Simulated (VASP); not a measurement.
# LiSi16C16 (a cell with a defect) in VASP: a series of runs

LiSi16C16 (a cell with a defect) is run at these levels: PBE; tasks: single point.

All numbers are computed with VASP 6.6.1; they aren't measurements. Logs are shortened: lines on timing, memory, paths and dates and some standing lists are left out, and cuts for length are marked.

### 1 The cell of the first run

The cell holds a defect, 33 atoms: a = 7.586 Å, b = 7.586 Å, c = 7.586 Å, α = 109.47°, β = 109.47°, γ = 109.47°.

### 2 Single point, PBE

Input file INCAR:

```
SYSTEM = LiSi16C16
ALGO = Normal
EDIFF = 1E-6
ENCUT = 520
GGA = PE
ISIF = 2
ISMEAR = 0
LASPH = .TRUE.
LCHARG = .FALSE.
LREAL = Auto
LWAVE = .FALSE.
NBANDS = 88
NELECT = 130.0
NELM = 100
PREC = Accurate
SIGMA = 0.02
```

Input file KPOINTS:

```
Automatic mesh
0
Gamma
  2 2 2
  0.5 0.5 0.5
```

Input file POSCAR:

```
LiSi16C16
1.0
   -4.3797259407     -4.3797259407      4.3797259407
    4.3797259407     -4.3797259407     -4.3797259407
    4.3797259407      4.3797259407      4.3797259407
Si C Li
16 16 1
Direct
    0.2485915819      0.7505205907      0.2505198989
    0.0123426673      0.7417061122      0.5147881467
    0.4969955950      0.4995436997      0.2512059008
    0.2521597276      0.5018982991      0.5024116874
   -0.0001256928      0.5019299220      0.7546769010
    0.7480401843      0.7505515287      0.7510572681
    0.4969955950      0.7512065925     -0.0004569921
    0.0123425531      0.0147887107      0.2417056488
    0.7480401843      0.2510578321      0.2505509511
    0.4993640081      0.2546847714      0.5023873708
    0.2476194891      0.2501303768      0.7501298128
   -0.0001256928      0.2546775792      0.0019294586
    0.7486270932      0.4994544247     -0.0005461529
    0.7391894022      0.0149140610      0.5149133828
    0.4993640081      0.0023880490      0.7546840932
    0.2521597276      0.0024124797      0.0018977215
    0.2493487069      0.5022388455      0.2522761732
    0.0006006084      0.4932925095      0.5031263439
    0.4997296702      0.2518953275      0.2522697801
    0.2507563292      0.2532972417      0.5011709704
   -0.0013072736      0.2533150510      0.7533144869
    0.7497447430      0.5022280001      0.7518834613
    0.4993401481      0.5018705576      0.0018698659
    1.0024429746      0.7522867971      0.2522862195
    0.7497163166      0.0049605844      0.2522621312
    0.4907138093      0.0031084137      0.5031077355
    0.2507562151      0.0011715345      0.7532965635
    0.0006006084      0.0031270221     -0.0067079540
    0.7497447430      0.2518841395      0.0022273083
    0.7497163166      0.7522627088      0.5049600203
    0.4997297844      0.7522704719      0.7518947634
    0.2493485928      0.7522767508      0.0022381537
   -0.1592155558     -0.1566627705      0.3433368938
```

Potentials or basis: VASP PAW PBE potentials, release 64 (Si, C, Li_sv).

Started as:

```bash
> cat potpaw_PBE.64/Si/POTCAR potpaw_PBE.64/C/POTCAR potpaw_PBE.64/Li_sv/POTCAR > POTCAR
> mpirun -np 1 vasp_std > vasp.out
```

OUTCAR:

```text
SYSTEM = LiSi16C16
   EDIFF = 1E-6
   ENCUT = 520
   GGA = PE
   ISIF = 2
   ISMEAR = 0
   LASPH = .TRUE.
   LREAL = Auto
   NELECT = 130.0
   NELM = 100
   PREC = Accurate

 ion  position               nearest neighbor table
   1  0.249  0.751  0.251-  24 1.88  32 1.89  17 1.89  26 1.89  14 3.04   5 3.07  12 3.07   7 3.09
                             3 3.09  13 3.10  16 3.10   4 3.10   8 3.10   2 3.10  10 3.12  15 3.12
   2  0.012  0.742  0.515-  18 1.83  27 1.87  24 2.00  30 2.00  33 2.05   4 2.97   5 2.97  15 3.02
                            16 3.02   9 3.04   1 3.10   6 3.11
   3  0.497  0.500  0.251-  17 1.89  19 1.89  23 1.90  30 1.92  33 2.67  10 3.07   4 3.07  12 3.08
                            16 3.08   1 3.09   9 3.09   6 3.10  11 3.10   7 3.12  13 3.12
   4  0.252  0.502  0.502-  20 1.88  18 1.89  31 1.89  17 1.89   2 2.97   8 3.02  10 3.06   6 3.07
                             3 3.07   7 3.08  11 3.09  12 3.10  15 3.10   1 3.10   9 3.12   5 3.13
   5  1.000  0.502  0.755-  21 1.88  18 1.89  32 1.89  22 1.89   2 2.97  14 3.02  12 3.06   1 3.07
                            13 3.07   7 3.08  11 3.09   6 3.10  16 3.10  10 3.10   9 3.12   4 3.13
   6  0.748  0.751  0.751-  30 1.88  31 1.89  22 1.89  28 1.89   8 3.04  10 3.07   4 3.07  13 3.09
                             7 3.09   3 3.10   5 3.10  15 3.10  14 3.10   2 3.11  16 3.12  12 3.12
   7  0.497  0.751  1.000-  32 1.89  31 1.89  23 1.90  25 1.92  33 2.67  15 3.07  16 3.07   5 3.08
                             4 3.08   1 3.09   6 3.09   9 3.10  11 3.10   3 3.12  13 3.12
   8  0.012  0.015  0.242-  28 1.83  20 1.87  24 2.00  25 2.00  33 2.05  16 2.97  12 2.97  10 3.02
                             4 3.02   6 3.04   1 3.10   9 3.11
   9  0.748  0.251  0.251-  25 1.88  19 1.89  29 1.89  18 1.89   2 3.04  15 3.07  16 3.07  13 3.09
                             3 3.09   7 3.10  12 3.10  10 3.10  14 3.10   8 3.11   4 3.12   5 3.12
  10  0.499  0.255  0.502-  20 1.88  26 1.89  22 1.89  19 1.89  14 2.97   8 3.02   4 3.06   6 3.07
                             3 3.07  13 3.08  11 3.09  16 3.10   9 3.10   5 3.10   1 3.12  15 3.13
  11  0.248  0.250  0.750-  21 1.90  27 1.90  20 1.90  23 1.91  16 3.09   4 3.09  15 3.09  10 3.09
                             5 3.09  12 3.09  13 3.10   3 3.10   7 3.10
  12  1.000  0.255  0.002-  21 1.88  28 1.89  17 1.89  29 1.89   8 2.97  14 3.02   5 3.06   1 3.07
                            13 3.07   3 3.08  11 3.09   9 3.10   4 3.10  15 3.10   6 3.12  16 3.13
  13  0.749  0.499  0.999-  29 1.89  22 1.89  23 1.90  24 1.92  33 2.67  12 3.07   5 3.07  15 3.08
                            10 3.08   6 3.09   9 3.09   1 3.10  11 3.10   3 3.12   7 3.12
  14  0.739  0.015  0.515-  26 1.83  21 1.87  25 2.00  30 2.00  33 2.05  15 2.97  10 2.97   5 3.02
                            12 3.02   1 3.04   9 3.10   6 3.10
  15  0.499  0.002  0.755-  27 1.88  26 1.89  29 1.89  31 1.89  14 2.97   2 3.02  16 3.06   9 3.07
                             7 3.07  13 3.08  11 3.09   4 3.10   6 3.10  12 3.10   1 3.12  10 3.13
  16  0.252  0.002  0.002-  27 1.88  28 1.89  19 1.89  32 1.89   8 2.97   2 3.02  15 3.06   9 3.07
                             7 3.07   3 3.08  11 3.09   5 3.10  10 3.10   1 3.10   6 3.12  12 3.13
  17  0.249  0.502  0.252-   3 1.89   1 1.89  12 1.89   4 1.89
  18  0.001  0.493  0.503-   2 1.83   5 1.89   4 1.89   9 1.89
  19  0.500  0.252  0.252-   3 1.89  16 1.89   9 1.89  10 1.89
  20  0.251  0.253  0.501-   8 1.87   4 1.88  10 1.88  11 1.90
  21  0.999  0.253  0.753-  14 1.87   5 1.88  12 1.88  11 1.90
  22  0.750  0.502  0.752-  13 1.89  10 1.89   6 1.89   5 1.89
  23  0.499  0.502  0.002-   3 1.90   7 1.90  13 1.90  11 1.91
  24  0.002  0.752  0.252-  33 1.81   1 1.88  13 1.92   8 2.00   2 2.00
  25  0.750  0.005  0.252-  33 1.81   9 1.88   7 1.92  14 2.00   8 2.00
  26  0.491  0.003  0.503-  14 1.83  15 1.89  10 1.89   1 1.89
  27  0.251  0.001  0.753-   2 1.87  16 1.88  15 1.88  11 1.90
  28  0.001  0.003  0.993-   8 1.83  12 1.89  16 1.89   6 1.89
  29  0.750  0.252  0.002-  13 1.89  15 1.89   9 1.89  12 1.89
  30  0.750  0.752  0.505-  33 1.81   6 1.88   3 1.92  14 2.00   2 2.00
  31  0.500  0.752  0.752-   7 1.89   4 1.89   6 1.89  15 1.89
  32  0.249  0.752  0.002-   7 1.89   1 1.89   5 1.89  16 1.89
  33  0.841  0.843  0.343-  30 1.81  25 1.81  24 1.81   2 2.05   8 2.05  14 2.05   3 2.67   7 2.67
                            13 2.67

  LATTYP: Found a body centered cubic cell.
 ALAT       =     8.7594518814

  Lattice vectors:

 A1 = (  -4.3797259407,  -4.3797259407,   4.3797259407)
 A2 = (   4.3797259407,  -4.3797259407,  -4.3797259407)
 A3 = (   4.3797259407,   4.3797259407,   4.3797259407)

Analysis of symmetry for initial positions (statically):
=====================================================================
 Subroutine PRICEL returns:
 Original cell was already a primitive cell.

 Routine SETGRP: Setting up the symmetry group for a
 body centered cubic supercell.

 Subroutine GETGRP returns: Found  2 space group operations
 (whereof  1 operations were pure point group operations)
 out of a pool of 48 trial point group operations.

The static configuration has the point symmetry C_1 .
 The point group associated with its full space group is C_1h.

[... 109 lines left out ...]
 Grid dimensions read from file:
 generate k-points for:    2    2    2

 Generating k-lattice:

  Cartesian coordinates                     Fractional coordinates (reciprocal lattice)
     0.000000000 -0.057081197  0.057081197     0.500000000  0.000000000  0.000000000
     0.057081197 -0.057081197  0.000000000     0.000000000  0.500000000  0.000000000
     0.057081197  0.000000000  0.057081197     0.000000000  0.000000000  0.500000000

  Length of vectors
     0.080725003  0.080725003  0.080725003

  Shift w.r.t. Gamma in fractional coordinates (k-lattice)
     0.500000000  0.500000000  0.500000000

 Subroutine IBZKPT returns following result:
 ===========================================

 Found      3 irreducible k-points:

 Following reciprocal coordinates:
            Coordinates               Weight
  0.250000  0.250000  0.250000      2.000000
 -0.250000  0.250000  0.250000      2.000000
  0.250000 -0.250000  0.250000      4.000000
   k-points           NKPTS =      3   k-points in BZ     NKDIM =      3   number of bands    NBANDS=     88
   number of dos      NEDOS =    301   number of ions     NIONS =     33
   total plane-waves  NPLWV = 175616
   dimension x,y,z NGX =    56 NGY =   56 NGZ =   56
   dimension x,y,z NGXF=   112 NGYF=  112 NGZF=  112
   ions per type =              16  16   1
   NGX,Y,Z   is equivalent  to a cutoff of  12.27, 12.27, 12.27 a.u.
   NGXF,Y,Z  is equivalent  to a cutoff of  24.54, 24.54, 24.54 a.u.
 SYSTEM =  LiSi16C16
   PREC   = accura    normal or accurate (medium, high low for compatibility)
   ISTART =      0    job   : 0-new  1-cont  2-samecut
   ICHARG =      2    charge: 1-file 2-atom 10-const
   ISPIN  =      1    spin polarized calculation?
   LNONCOLLINEAR =      F non collinear calculations
   LSORBIT =      F    spin-orbit coupling
   LASPH  =      T    aspherical Exc in radial PAW
   ENCUT  =  520.0 eV  38.22 Ry    6.18 a.u.  14.10 14.10 14.10*2*pi/ulx,y,z
   NELM   =    100;   NELMIN=  2; NELMDL= -5     # of ELM steps
   EDIFF  = 0.1E-05   stopping-criterion for ELM
   LREAL  =      T    real-space projection
   EDIFFG = 0.1E-04   stopping-criterion for IOM
   NSW    =      0    number of steps for IOM
[... 5 lines left out ...]
   TEBEG  =    0.0;   TEEND  =   0.0 temperature during run
   PSTRESS=    0.0 pullay stress
   NELECT =     130.0000    total number of electrons
   NUPDOWN=      -1.0000    fix difference up-down
   EMIN   =  10.00;   EMAX   =-10.00  energy-range for DOS
   EFERMI =   0.00;   METHOD = LEGACY
   ISMEAR =     0;   SIGMA  =   0.02  broadening in eV -4-tet -1-fermi 0-gaus
   EFERMI_NEDOS =   21; number of points for ismear=-14 and -15
   IALGO  =     38    algorithm
   IMIX   =      4    mixing-type and parameters
     AMIX     =   0.40;   BMIX     =  1.00
     AMIX_MAG =   1.60;   BMIX_MAG =  1.00
  volume/ion in A,a.u.               =      10.18        68.72
  Fermi-wavevector in a.u.,A,eV,Ry     =   1.192859  2.254176 19.359893  1.422912
  Thomas-Fermi vector in A             =   2.328887
   LORBIT       =      0    0 simple, 1 ext, 2 COOP (PROOUT), +10 PAW based schemes
   GGA     = PE    functional components
   LHFCALC =     F    Hartree Fock is set to
   AEXX    =    0.0000 exact exchange contribution
   IVDW    =     0    specifies the selected vdW correction
   LEPSILON=     F    determine dielectric tensor
   LRPA    =     F    only Hartree local field effects (RPA)
 non-spin polarized calculation
 Gauss-broadening in eV      SIGMA  =   0.02
  energy-cutoff  :      520.00
  volume of cell :      336.05
 maximum number of plane-waves:      9092
   NGX = 29   NGY = 29   NGZ = 29

 number of electron     130.0000000 magnetization

 Free energy of the ion-electron system (eV)
  ---------------------------------------------------
  ext. energy  EPLUGINS =         0.00000000
  ---------------------------------------------------
  free energy    TOTEN  =      -249.57118672 eV

  energy without entropy =     -249.57118672  energy(sigma->0) =     -249.57118672

 E-fermi :   7.5877     XC(G=0): -11.3255

 val. band max:        7.4788412402   @ k =   0.2500   0.2500   0.2500
 cond. band min:      10.0996213215   @ k =  -0.2500   0.2500   0.2500
 fundamental gap:      2.6207800813
 Fermi energy:         7.5877257956

 k-point     1 :       0.2500    0.2500    0.2500
  band No.  band energies     occupation
      1     -36.8674      2.00000
      2      -6.0875      2.00000
      3      -6.0871      2.00000
      4      -6.0546      2.00000
      5      -5.8647      2.00000
      6      -3.4770      2.00000
[... 229 lines left out ...]
     76      13.3147      0.00000
     77      13.4166      0.00000
 [bands above 77 left out]

------------------------ aborting loop because EDIFF is reached ----------------------------------------

  FORCE on cell =-STRESS in cart. coord.  units (eV):
  Direction    XX          YY          ZZ          XY          YZ          ZX
  --------------------------------------------------------------------------------------
  -------------------------------------------------------------------------------------
  Total       -2.3296710     -2.3359604     -2.3359604      2.4000520      2.3950639     -2.4000519
  in kB      -11.1071947    -11.1371806    -11.1371806     11.4427507     11.4189687    -11.4427503
  external PRESSURE =     -11.1271853 kB  Pullay stress =       0.0000000 kB

 VOLUME and BASIS-vectors are now :
 -----------------------------------------------------------------------------
  energy-cutoff  :      520.00
  volume of cell :      336.05
      direct lattice vectors                 reciprocal lattice vectors
    -4.379725941 -4.379725941  4.379725941     0.000000000 -0.114162394  0.114162394
     4.379725941 -4.379725941 -4.379725941     0.114162394 -0.114162394  0.000000000
     4.379725941  4.379725941  4.379725941     0.114162394  0.000000000  0.114162394

 POSITION                                       TOTAL-FORCE (eV/Angst)
 -----------------------------------------------------------------------------------
      3.29552     -3.27863     -1.10110         0.009147     -0.051818      0.051818
      5.44904     -1.04790     -0.93978         0.170988     -0.161198      0.069182
      1.11137     -3.26436      1.08905         0.028581      0.037478      0.029713
      3.29421     -1.10214      1.10664         0.042499     -0.018861      0.001887
      1.12442     -3.27221      5.48614         0.016671     -0.036483      0.010853
      3.30042     -3.27400      3.27843         0.058105      0.002661      0.058776
[... 25 lines left out ...]
      2.21249     -4.37704     -2.19289         0.019547     -0.030066      0.017606
      1.51490     -5.87227      1.49254        -1.282555      1.301202     -1.301202
 -----------------------------------------------------------------------------------
    total drift:                               -0.114290     -0.004618      0.017255

  FREE ENERGIE OF THE ION-ELECTRON SYSTEM (eV)
  ---------------------------------------------------
  free  energy   TOTEN  =      -249.5711867152 eV

  energy  without entropy=     -249.5711867152  energy(sigma->0) =     -249.57118672
```

Wall time 4.4 min (1 thread of Intel Xeon Platinum 8375C at 2.90GHz (Ice Lake), shared host); peak memory 0.42 GiB.

Results:

```yaml
Free_energy: -249.5712 eV
Largest_force: 2.243 eV/Å
```

Forces in eV/Å, atoms in the order of the input:
```
Si   0.009 -0.052  0.052
Si   0.171 -0.161  0.069
Si   0.029  0.037  0.030
Si   0.042 -0.019  0.002
Si   0.017 -0.036  0.011
Si   0.058  0.003  0.059
Si   0.029 -0.030 -0.037
Si   0.171 -0.069  0.161
Si   0.058 -0.059 -0.003
Si   0.005 -0.020  0.038
Si  -0.016  0.015 -0.015
Si   0.017 -0.011  0.036
Si  -0.024 -0.032  0.032
Si   0.063 -0.166  0.166
Si   0.005 -0.038  0.020
Si   0.042 -0.002  0.019
C    0.020 -0.018  0.030
C    0.073 -0.068 -0.027
C    0.023 -0.017  0.024
C    0.056 -0.082  0.070
C    0.083 -0.064  0.064
C    0.013 -0.027  0.023
C    0.046 -0.052  0.052
C   -0.059 -0.096  0.096
C    0.093 -0.092 -0.043
C   -0.018 -0.069  0.069
C    0.056 -0.070  0.082
C    0.073  0.027  0.068
C    0.013 -0.023  0.027
C    0.093  0.043  0.092
C    0.023 -0.024  0.017
C    0.020 -0.030  0.018
Li  -1.283  1.301 -1.301
```

Levels at points of the mesh, in eV from the Fermi level:
```csv
k point,band 63,band 64,band 65,band 66,band 67,band 68
"(0.25, 0.25, 0.25)",-0.12,-0.12,-0.11,3.83,3.95,3.95
```

Caveat: the cell carries a net charge on a neutralising background, which shifts energy and pressure; the cell is charged against a uniform background, so pressure and absolute levels hang on convention; the cutoff is under 1.25 times the usual one of these potentials, so pressure, stress and relaxed cells hold a basis-set (Pulay) error.

(Continued in part 2 of 2.)
